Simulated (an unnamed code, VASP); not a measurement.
# ZnSnN2 in two plane-wave programs, part 2 of 3

Aim: how closely do two programs agree when they are given the same cell, functional and k mesh? The cell is taken from a series of runs on this material, whose earlier steps may have relaxed, scaled, displaced or heated it; both programs get it as it stands.

VASP 6.6.1 and the unnamed code.

So far. Step 2 (VASP: single point, PBE, pair 1): The run ends at a pressure of 6.58 GPa, with forces up to 0.030 eV/Å.

## 3. The unnamed code: single point, PBE, pair 1

Level of this step: the unnamed code beside VASP: Kohn-Sham DFT, plane waves, PBE (unnamed code).

The unnamed code runs on its PAW soft_1 files.

The same cell, functional, mesh and smearing now go to the unnamed code, which takes its cutoff from its data sets.

Input file input.yaml:

```yaml
crystal:
  lattice:
    - [5.7664590035, 0.0, 0.0]
    - [0.0, 6.7374542, 0.0]
    - [0.0, 0.0, 5.48058331]
  atoms:
    - { symbol: Zn, position: [0.5826098662, 0.8746390824, 0.99980706] }
    - { symbol: Zn, position: [0.4173901338, 0.1253609176, 0.49980706] }
    - { symbol: Zn, position: [0.9173901338, 0.3746390824, 0.49980706] }
    - { symbol: Zn, position: [0.0826098662, 0.6253609176, 0.99980706] }
    - { symbol: Sn, position: [0.5883122222, 0.3756279075, 0.999910856] }
    - { symbol: Sn, position: [0.4116877778, 0.6243720925, 0.499910856] }
    - { symbol: Sn, position: [0.9116877778, 0.8756279075, 0.499910856] }
    - { symbol: Sn, position: [0.0883122222, 0.1243720925, 0.999910856] }
    - { symbol: "N", position: [0.5819389299, 0.3730493419, 0.3785190308] }
    - { symbol: "N", position: [0.4180610701, 0.6269506581, 0.8785190308] }
    - { symbol: "N", position: [0.9180610701, 0.8730493419, 0.8785190308] }
    - { symbol: "N", position: [0.0819389299, 0.1269506581, 0.3785190308] }
    - { symbol: "N", position: [0.5764396821, 0.8767996532, 0.3717640633] }
    - { symbol: "N", position: [0.4235603179, 0.1232003468, 0.8717640633] }
    - { symbol: "N", position: [0.9235603179, 0.3767996532, 0.8717640633] }
    - { symbol: "N", position: [0.0764396821, 0.6232003468, 0.3717640633] }
kpoints:
  mp_grid: { grid: [4, 4, 4] }
  band_path:
    path:
      - [0.0, 0.0, 0.0]
      - [0.5, 0.0, 0.0]
      - [0.5, 0.5, 0.0]
      - [0.0, 0.5, 0.0]
      - [0.0, 0.0, 0.5]
      - [0.5, 0.0, 0.5]
      - [0.5, 0.5, 0.5]
      - [0.0, 0.5, 0.5]
    npoints: 1
hamiltonian:
  xc: pbe
  pseudopotentials: { kind: paw, paw: { folder: soft_1 } }
scf:
  occupations: { method: fermi_dirac, width: 0.02 }
  n_extra_bands: 9
output:
  eigenvalues: true
  forces: true
  stress: true
```

Launch:

```
$ dft run input.yaml --threads 2 --pin off --max-ram 92160MiB --backend cuda --events-out ev --progress --plain --runs-dir out --devices 1 --max-vram 13GiB
```

Numbers of over 12 decimals in the logs are rounded to 6 here.

The log of the run:

```text
scf.n_extra_bands = 9 over 72 filled bands (N_el = 144.0): the run solves 81 bands
GPUs: using 1 of 1 available (devices: 1).
Engine: dft, x86_64-unknown-linux-gnu
Pseudopotentials: kind: paw
Pseudopotential: Zn, paw, valence charge 12, recommended cutoff 420 eV (normal), soft_1/Zn.paw
Pseudopotential: Sn, paw, valence charge 14, recommended cutoff 420 eV (normal), soft_1/Sn.paw
Pseudopotential: N, paw, valence charge 5, recommended cutoff 420 eV (normal), soft_1/N.paw
Functional definition: PBE
  parameter kappa = 0.804
  parameter beta = 0.066725
  exchange = pbe_x(kappa = kappa, mu = beta*pi^2/3)
  correlation = pbe_c(beta = beta)
device memory: the entry about to start is reckoned to put 4.2 GiB on a device that reports 53.3 GiB free (of which the cap on the GPU budget leaves the run 13.0 GiB)
GPU FFT provider: cuFFT
GPU libraries: cuBLAS 13.8.2, cuFFT 12.4.0, cuSOLVER 12.3.4
Crystal: 16 atoms, lattice volume = 212.928 Å³
Basis set: ecut = 420 eV, 4175 PW (Γ), exchange–correlation on 80×96×80 points (8 copies of the dense FFT grid, shifted against one another)
Bands: 81, of which v1, the nominal top of the filled ones, is band 72 counted from 1 (71 counted from 0)
Symmetry: 4 space group operations
Space group: Pna21 (ITA 33), of the structure as read, at distance tolerance 6.0e-5 Å
k-points: 27 of 64 (time reversal used)
Non-local potential: Zn, projectors of the file, l = 0: 2, l = 1: 2, l = 2: 3, l = 3: 1
Non-local potential: Sn, projectors of the file, l = 0: 2, l = 1: 2, l = 2: 2, l = 3: 1
Non-local potential: N, projectors of the file, l = 0: 2, l = 1: 2, l = 2: 1
PAW form: soft (Blöchl's): semilocal exchange-correlation on the pseudo side does not see the compensation charge
PAW one-centre angular grid: Zn, 590 points (default); XC on 64 Gauss nodes
PAW one-centre angular grid: Sn, 590 points (default); XC on 64 Gauss nodes
PAW one-centre angular grid: N, 110 points (default); XC on 64 Gauss nodes
Initial density: superposition of atomic densities (chi_scale 0.1, normalization cell, long waves kept (reshape's long-wave potential 0.01 eV rms))
Initial wavefunctions: pseudopotential atomic-orbital guess
GPU buffer pool allocated for 76800 grid points (all kernels)
GPU transforms: local potential and band sums: pruned to the plane-wave sphere, on 40×45×40
Functional: x = pbe(κ = 0.804, μ = 0.219515), c = pbe(β = 0.066725)
SCF iter   1: F=—  HF=-40449.339190 eV  |F-HF|=—  |Δ(HF+E_count)|=         —  Δρ=8.88e-2  dr2=2.00e1  ethr=3.10e-3  ⟨swp⟩=6.2  Hψ=9049  notcnv=0
preconditioner: auto → Resta (q_TF=auto, 2.556 Å⁻¹)  ε∞=5.5  [insulator: Δε(μ)=1.093 eV  Ē_g=14.454 eV  σ=0.020 eV  W_gap=1.00  n_scr=64 (ndim 8)  ℏωp=30.5 eV  f_vac=0.000  D(μ)=0.00/eV (n_scr^D=0)  ε∞_Penn≈5.5]
SCF iter   2: F=—  HF=-40444.383307 eV  |F-HF|=—  |Δ(HF+E_count)|=    4.96e0  Δρ=3.27e-2  dr2=1.61e0  ethr=3.10e-3  ⟨swp⟩=3.1  Hψ=4355  notcnv=0  defer=65
SCF iter   3: F=—  HF=-40444.121325 eV  |F-HF|=—  |Δ(HF+E_count)|=   2.62e-1  Δρ=1.76e-2  dr2=5.31e-1  ethr=1.12e-3  ⟨swp⟩=3.0  Hψ=3429  notcnv=0  defer=65
SCF iter   4: F=—  HF=-40444.121919 eV  |F-HF|=—  |Δ(HF+E_count)|=   5.95e-4  Δρ=1.14e-2  dr2=1.46e-1  ethr=3.69e-4  ⟨swp⟩=2.9  Hψ=3505  notcnv=0  defer=65
SCF iter   5: F=—  HF=-40444.078915 eV  |F-HF|=—  |Δ(HF+E_count)|=   4.30e-2  Δρ=2.52e-3  dr2=9.91e-3  ethr=1.01e-4  ⟨swp⟩=2.0  Hψ=3907  notcnv=0  defer=65
SCF iter   6: F=—  HF=-40444.086464 eV  |F-HF|=—  |Δ(HF+E_count)|=   7.55e-3  Δρ=4.74e-4  dr2=3.76e-4  ethr=6.88e-6  ⟨swp⟩=2.0  Hψ=3690  notcnv=0  defer=65
SCF iter   7: F=—  HF=-40444.087228 eV  |F-HF|=—  |Δ(HF+E_count)|=   7.63e-4  Δρ=2.98e-4  dr2=1.56e-4  ethr=2.61e-7  ⟨swp⟩=2.0  Hψ=4032  notcnv=0  defer=65
SCF iter   8: F=—  HF=-40444.086757 eV  |F-HF|=—  |Δ(HF+E_count)|=   4.70e-4  Δρ=1.20e-4  dr2=3.09e-5  ethr=1.09e-7  ⟨swp⟩=2.0  Hψ=3525  notcnv=0  defer=65
SCF iter   9: F=—  HF=-40444.087218 eV  |F-HF|=—  |Δ(HF+E_count)|=   4.61e-4  Δρ=6.87e-5  dr2=1.01e-5  ethr=2.14e-8  ⟨swp⟩=2.0  Hψ=3526  notcnv=0  defer=65
SCF iter  10: F=—  HF=-40444.087218 eV  |F-HF|=—  |Δ(HF+E_count)|=   3.07e-7  Δρ=1.76e-5  dr2=4.90e-7  ethr=7.01e-9  ⟨swp⟩=2.0  Hψ=2674  notcnv=0  defer=65
SCF iter  11: F=-40444.087218 eV  HF=-40444.087218 eV  |F-HF|=1.25e-8  |Δ(HF+E_count)|=   3.50e-7  Δρ=3.86e-6  dr2=2.81e-8  ethr=6.94e-11  ⟨swp⟩=14.1  Hψ=11126  notcnv=0
SCF 1 converged in 11 iterations: F = -40444.087218 eV  dr2 = 2.81e-8
  greatest PAW one-centre occupation: 0.993 electrons in one spin orbital (limit 2), on the Sn atom at site 5 (counted from 0), in its partial waves of l = 2
device memory: the entry about to start is reckoned to put 2.7 GiB on a device that reports 46.9 GiB free (of which the cap on the GPU budget leaves the run 13.0 GiB)
NSCF: frozen V_eff on 8 k-points
SCF converged after 11 iterations
Free energy (F): -40444.087218 eV
Harris-Foulkes:  -40444.087218 eV  (|F-HF|=1.25e-8)
Internal energy: -40444.087165 eV  (E = F + TS)
E sigma→0 (E₀):  -40444.087192 eV
Entropy (-TS):   -0.000052 eV (-0.003 meV/atom)
Fermi energy:    10.176986 eV
--- Per-component energies (eV) ---
  E_band       = 28.044250
  E_kinetic    = 2288.943803
  E_local      = -12651.061781  (includes V_loc(G=0)·N_el)
  E_nonlocal   = 4152.577214
  E_hartree    = 5257.931862
  E_xc         = -1288.777715
  E_vxc        = -1123.714438  (∫ρ·V_xc dr)
  E_paw        = -26105.984568  (= ΣΔE_a)
  E_vpaw       = -3154.565904  (= ΣTr[D̂ρ^β])
  E_aug_tail   = 0.007108  (compensation charges beyond the density's cutoff)
  E_ewald      = -12097.723090
  E_smearing   = -0.000052  (= −TS)
  E_closure    = -0.000000  (closes the sum)
  Σ components = -40444.087218   (vs F -40444.087218, Δ=0.00e0)
--- Forces (eV/Å), atoms counted from 1 ---
  atom   1  Zn     0.00108408     0.00266483    -0.00168364
  atom   2  Zn    -0.00108408    -0.00266483    -0.00168364
  atom   3  Zn    -0.00108408     0.00266483    -0.00168364
  atom   4  Zn     0.00108408    -0.00266483    -0.00168364
  atom   5  Sn    -0.00111516    -0.00311233     0.00196675
  atom   6  Sn     0.00111516     0.00311233     0.00196675
  atom   7  Sn     0.00111516    -0.00311233     0.00196675
  atom   8  Sn    -0.00111516     0.00311233     0.00196675
  atom   9  N      0.00098370     0.00134683     0.00138460
  atom  10  N     -0.00098370    -0.00134683     0.00138460
  atom  11  N     -0.00098370     0.00134683     0.00138460
  atom  12  N      0.00098370    -0.00134683     0.00138460
  atom  13  N     -0.00126382    -0.00107148    -0.00166735
  atom  14  N      0.00126382     0.00107148    -0.00166735
  atom  15  N      0.00126382    -0.00107148    -0.00166735
  atom  16  N     -0.00126382     0.00107148    -0.00166735
  max |Σ_I F_I| component: 1.47e-6 eV/Å
--- Stress (GPa, compression-positive) ---
        7.863808       0.000000       0.000000
        0.000000       5.898070       0.000000
        0.000000       0.000000       5.654189
  P = ⅓ Tr σ = 6.4720 GPa (64.720 kbar)
--- Band table (eV; the first three rows and the last of 27) ---
  k-point 0: bands = [... 68 lower, 9.3212, 9.9670, 10.0456, 10.0717, 10.2771, 12.9229, 13.6778, 14.2389, ... 5 higher]
  k-point 1: bands = [... 68 lower, 9.3194, 9.3769, 9.9009, 9.9403, 11.6269, 12.9094, 13.1241, 14.1821, ... 5 higher]
  k-point 2: bands = [... 68 lower, 9.5814, 9.5814, 9.6345, 9.6345, 12.6357, 12.6357, 13.4013, 13.4013, ... 5 higher]
  k-point 26: bands = [... 68 lower, 8.6473, 8.6473, 8.8671, 8.8671, 13.7144, 13.7144, 13.7242, 13.7242, ... 5 higher]
```

Run time: 14 s. Hardware: 1 × NVIDIA H100 80GB HBM3 (shared by up to 6 runs) with 2 threads of AMD EPYC 7R13 (Zen 3), shared host; peak memory 1 GiB.

## 4. Differences

Known differences besides the potentials themselves: the cutoff is 420 eV in the unnamed code and 600 eV in VASP. Total energies have different zeros and are not compared.

The two programs side by side:

| quantity | unnamed code | VASP | difference |
| --- | --- | --- | --- |
| pressure (GPa) | 6.47 | 6.58 | -0.11 |
| gap on the k mesh (eV) | 0.205 | 0.208 | -0.002 |

The largest component of a force difference here is 22 meV/Å. A gap on the mesh is an upper bound, since the band edges may lie between its points.

## 5. VASP: single point, PBE, pair 2

A single point takes one fixed geometry, so differences don't come from the geometry; what else differs is listed under the comparison. The cell compared in this pair holds 216.17 Å³, against 212.93 Å³ for the pair before.

Input file INCAR:

```
SYSTEM = ZnSnN2
PREC = Accurate
ENCUT = 600
EDIFF = 1E-06
NELM = 120
ISMEAR = -1
SIGMA = 0.02
LREAL = .FALSE.
ALGO = Normal
GGA = PE
NBANDS = 89
LORBIT = 11
LWAVE = .FALSE.
LCHARG = .FALSE.
ISIF = 2
LASPH = .TRUE.
GGA_COMPAT = .FALSE.
EFERMI = MIDGAP
KPAR = 4
```

Input file POSCAR:

```
ZnSnN2
1.0
    5.8542731000      0.0000000000      0.0000000000
    0.0000000000      6.7374542000      0.0000000000
    0.0000000000      0.0000000000      5.4805833100
Zn Sn N
4 4 8
Direct
    0.5830040853      0.8749687273      0.9988359528
    0.4169959147      0.1250312727      0.4988359528
    0.9169959147      0.3749687273      0.4988359528
    0.0830040853      0.6250312727      0.9988359528
    0.5882834339      0.3750662699      0.9992781877
    0.4117165661      0.6249337301      0.4992781877
    0.9117165661      0.8750662699      0.4992781877
    0.0882834339      0.1249337301      0.9992781877
    0.5831023642      0.3734517169      0.3792408280
    0.4168976358      0.6265482831      0.8792408280
    0.9168976358      0.8734517169      0.8792408280
    0.0831023642      0.1265482831      0.3792408280
    0.5791895146      0.8766456735      0.3726460416
    0.4208104854      0.1233543265      0.8726460416
    0.9208104854      0.3766456735      0.8726460416
    0.0791895146      0.6233543265      0.3726460416
```

Input file KPOINTS:

```
Automatic mesh
0
Gamma
4 4 4
0 0 0
```

Potentials, in the order of the species: Zn, Sn_d and N (PBE family, release 64).

Launch:

```
$ mpirun -np 4 vasp_std
```

The log of the run:

```text
[... set-up lines as in an earlier step ...]
 entering main loop
       N       E                     dE             d eps       ncg     rms          rms(c)
DAV:   1     0.208771085255E+04    0.20877E+04   -0.68064E+04  5062   0.273E+03
DAV:   2     0.407049247796E+03   -0.16807E+04   -0.15987E+04  4806   0.806E+02
DAV:   3    -0.444052808601E+02   -0.45145E+03   -0.42555E+03  5102   0.294E+02
DAV:   4    -0.991708867621E+02   -0.54766E+02   -0.53531E+02  5614   0.105E+02
[...]
DAV:  14    -0.856538689941E+02   -0.82418E-05   -0.60334E-05  5546   0.615E-02    0.427E-02
DAV:  15    -0.856538649988E+02    0.39953E-05   -0.59425E-05  6220   0.770E-02    0.307E-02
DAV:  16    -0.856538644798E+02    0.51899E-06   -0.91176E-06  5764   0.182E-02
   1 F= -.85653864E+02 E0= -.85653823E+02  d E =-.821602E-04
```

OUTCAR, selected parts (step 5):

```text
  Total        5.5639534      5.6411106      5.7963223      0.0000000      0.0000000      0.0000000
  in kB       41.2380840     41.8099461     42.9603215      0.0000000      0.0000000      0.0000000
  external PRESSURE =      42.0027838 kB  Pullay stress =       0.0000000 kB

 POSITION                                       TOTAL-FORCE (eV/Angst)
 -----------------------------------------------------------------------------------
      3.41307      5.89506      5.47420         0.004659      0.000458      0.000767
      2.44121      0.84239      2.73391        -0.004659     -0.000458      0.000767
      5.36834      2.52633      2.73391        -0.004659      0.000458      0.000767
      0.48593      4.21112      5.47420         0.004659     -0.000458      0.000767
      3.44397      2.52699      5.47663         0.001309      0.001850      0.000029
      2.41030      4.21046      2.73634        -0.001309     -0.001850      0.000029
      5.33744      5.89572      2.73634        -0.001309      0.001850      0.000029
      0.51684      0.84174      5.47663         0.001309     -0.001850      0.000029
      3.41364      2.51611      2.07846        -0.007770      0.021472     -0.015189
      2.44063      4.22134      4.81875         0.007770     -0.021472     -0.015189
      5.36777      5.88484      4.81875         0.007770      0.021472     -0.015189
      0.48650      0.85261      2.07846        -0.007770     -0.021472     -0.015189
      3.39073      5.90636      2.04232         0.012748     -0.019276      0.014393
      2.46354      0.83109      4.78261        -0.012748      0.019276      0.014393
      5.39068      2.53763      4.78261        -0.012748     -0.019276      0.014393
      0.46360      4.19982      2.04232         0.012748      0.019276      0.014393
 -----------------------------------------------------------------------------------
    total drift:                                0.000000      0.000000     -0.000902

  FREE ENERGIE OF THE ION-ELECTRON SYSTEM (eV)
  ---------------------------------------------------
  free  energy   TOTEN  =       -85.6538644798 eV

  energy  without entropy=      -85.6537823196  energy(sigma->0) =      -85.65382340

[... 1 part as in an earlier step ...]

[... 2 further parts left out ...]
[key lines of the parts left out:]
E-fermi :   5.4818
```

The run ends at a pressure of 4.20 GPa, with forces up to 0.027 eV/Å.

## 6. The unnamed code: single point, PBE, pair 2

The same cell, functional, mesh and smearing now go to the unnamed code, which takes its cutoff from its data sets.

The cell is taken from a series of runs on this material, whose earlier steps may have relaxed, scaled, displaced or heated it; both programs get it as it stands.

input.yaml, the sections that differ from step 3:

```yaml
crystal:
  lattice:
    - [5.8542731, 0.0, 0.0]
    - [0.0, 6.7374542, 0.0]
    - [0.0, 0.0, 5.48058331]
  atoms:
    - { symbol: Zn, position: [0.5830040853, 0.8749687273, 0.9988359528] }
    - { symbol: Zn, position: [0.4169959147, 0.1250312727, 0.4988359528] }
    - { symbol: Zn, position: [0.9169959147, 0.3749687273, 0.4988359528] }
    - { symbol: Zn, position: [0.0830040853, 0.6250312727, 0.9988359528] }
    - { symbol: Sn, position: [0.5882834339, 0.3750662699, 0.9992781877] }
    - { symbol: Sn, position: [0.4117165661, 0.6249337301, 0.4992781877] }
    - { symbol: Sn, position: [0.9117165661, 0.8750662699, 0.4992781877] }
    - { symbol: Sn, position: [0.0882834339, 0.1249337301, 0.9992781877] }
    - { symbol: "N", position: [0.5831023642, 0.3734517169, 0.379240828] }
    - { symbol: "N", position: [0.4168976358, 0.6265482831, 0.879240828] }
    - { symbol: "N", position: [0.9168976358, 0.8734517169, 0.879240828] }
    - { symbol: "N", position: [0.0831023642, 0.1265482831, 0.379240828] }
    - { symbol: "N", position: [0.5791895146, 0.8766456735, 0.3726460416] }
    - { symbol: "N", position: [0.4208104854, 0.1233543265, 0.8726460416] }
    - { symbol: "N", position: [0.9208104854, 0.3766456735, 0.8726460416] }
    - { symbol: "N", position: [0.0791895146, 0.6233543265, 0.3726460416] }
# kpoints, hamiltonian, scf, output: as in step 3
```

Launch:

```
$ dft run input.yaml --threads 2 --pin off --max-ram 92160MiB --backend cuda --events-out ev --progress --plain --runs-dir out --devices 1 --max-vram 13GiB
```

The log of the run:

```text
[...]
GPUs: using 1 of 1 available (devices: 1).
[...]
GPU FFT provider: cuFFT
GPU libraries: cuBLAS 13.8.2, cuFFT 12.4.0, cuSOLVER 12.3.4
Crystal: 16 atoms, lattice volume = 216.170 Å³
Basis set: ecut = 420 eV, 4231 PW (Γ), exchange–correlation on 80×96×80 points (8 copies of the dense FFT grid, shifted against one another)
[...]
k-point 0: bands = [... 68 lower, 9.0342, 9.7428, 9.7836, 9.8216, 10.0015, 12.5742, 13.4453, 14.0584, ... 5 higher]
  k-point 1: bands = [... 68 lower, 9.0832, 9.1200, 9.6507, 9.6824, 11.3568, 12.5745, 12.9068, 13.9834, ... 5 higher]
  k-point 2: bands = [... 68 lower, 9.3412, 9.3412, 9.3750, 9.3750, 12.3394, 12.3394, 13.1670, 13.1670, ... 5 higher]
  k-point 26: bands = [... 68 lower, 8.4646, 8.4646, 8.6589, 8.6589, 13.4513, 13.4513, 13.4712, 13.4712, ... 5 higher]
[key lines of the parts left out:]
SCF converged after 11 iterations
Free energy (F): -40444.207194 eV
Fermi energy:    9.913231 eV
P = ⅓ Tr σ = 4.1004 GPa (41.004 kbar)
```

The job ended after 11 s (1 × NVIDIA H100 80GB HBM3 (shared by up to 6 runs) with 2 threads of AMD EPYC 7R13 (Zen 3), shared host; peak memory 1 GiB).

## 7. Comparison

The two programs side by side:

| quantity | unnamed code | VASP | difference |
| --- | --- | --- | --- |
| pressure (GPa) | 4.10 | 4.20 | -0.10 |
| gap on the k mesh (eV) | 0.180 | 0.181 | -0.002 |

The largest component of a force difference here is 20 meV/Å. A gap on the mesh is an upper bound, since the band edges may lie between its points.

(Part 2 of 3 ends here.)

[Lines on the potential files, build, host, timing and source positions are cut from VASP's logs without a mark.]

[Logs are printed without paths, hosts, clocks, repeated set-up lines and the standing remarks that a program may print on its own settings, such as how far it seeks lower states.]

[Hosts, paths, dates, database ids (printed as entryN), source tags and the programs' standing remarks are cut or masked in the printed files.]

[VASP runs that did not converge can be left out without a line of their own.]
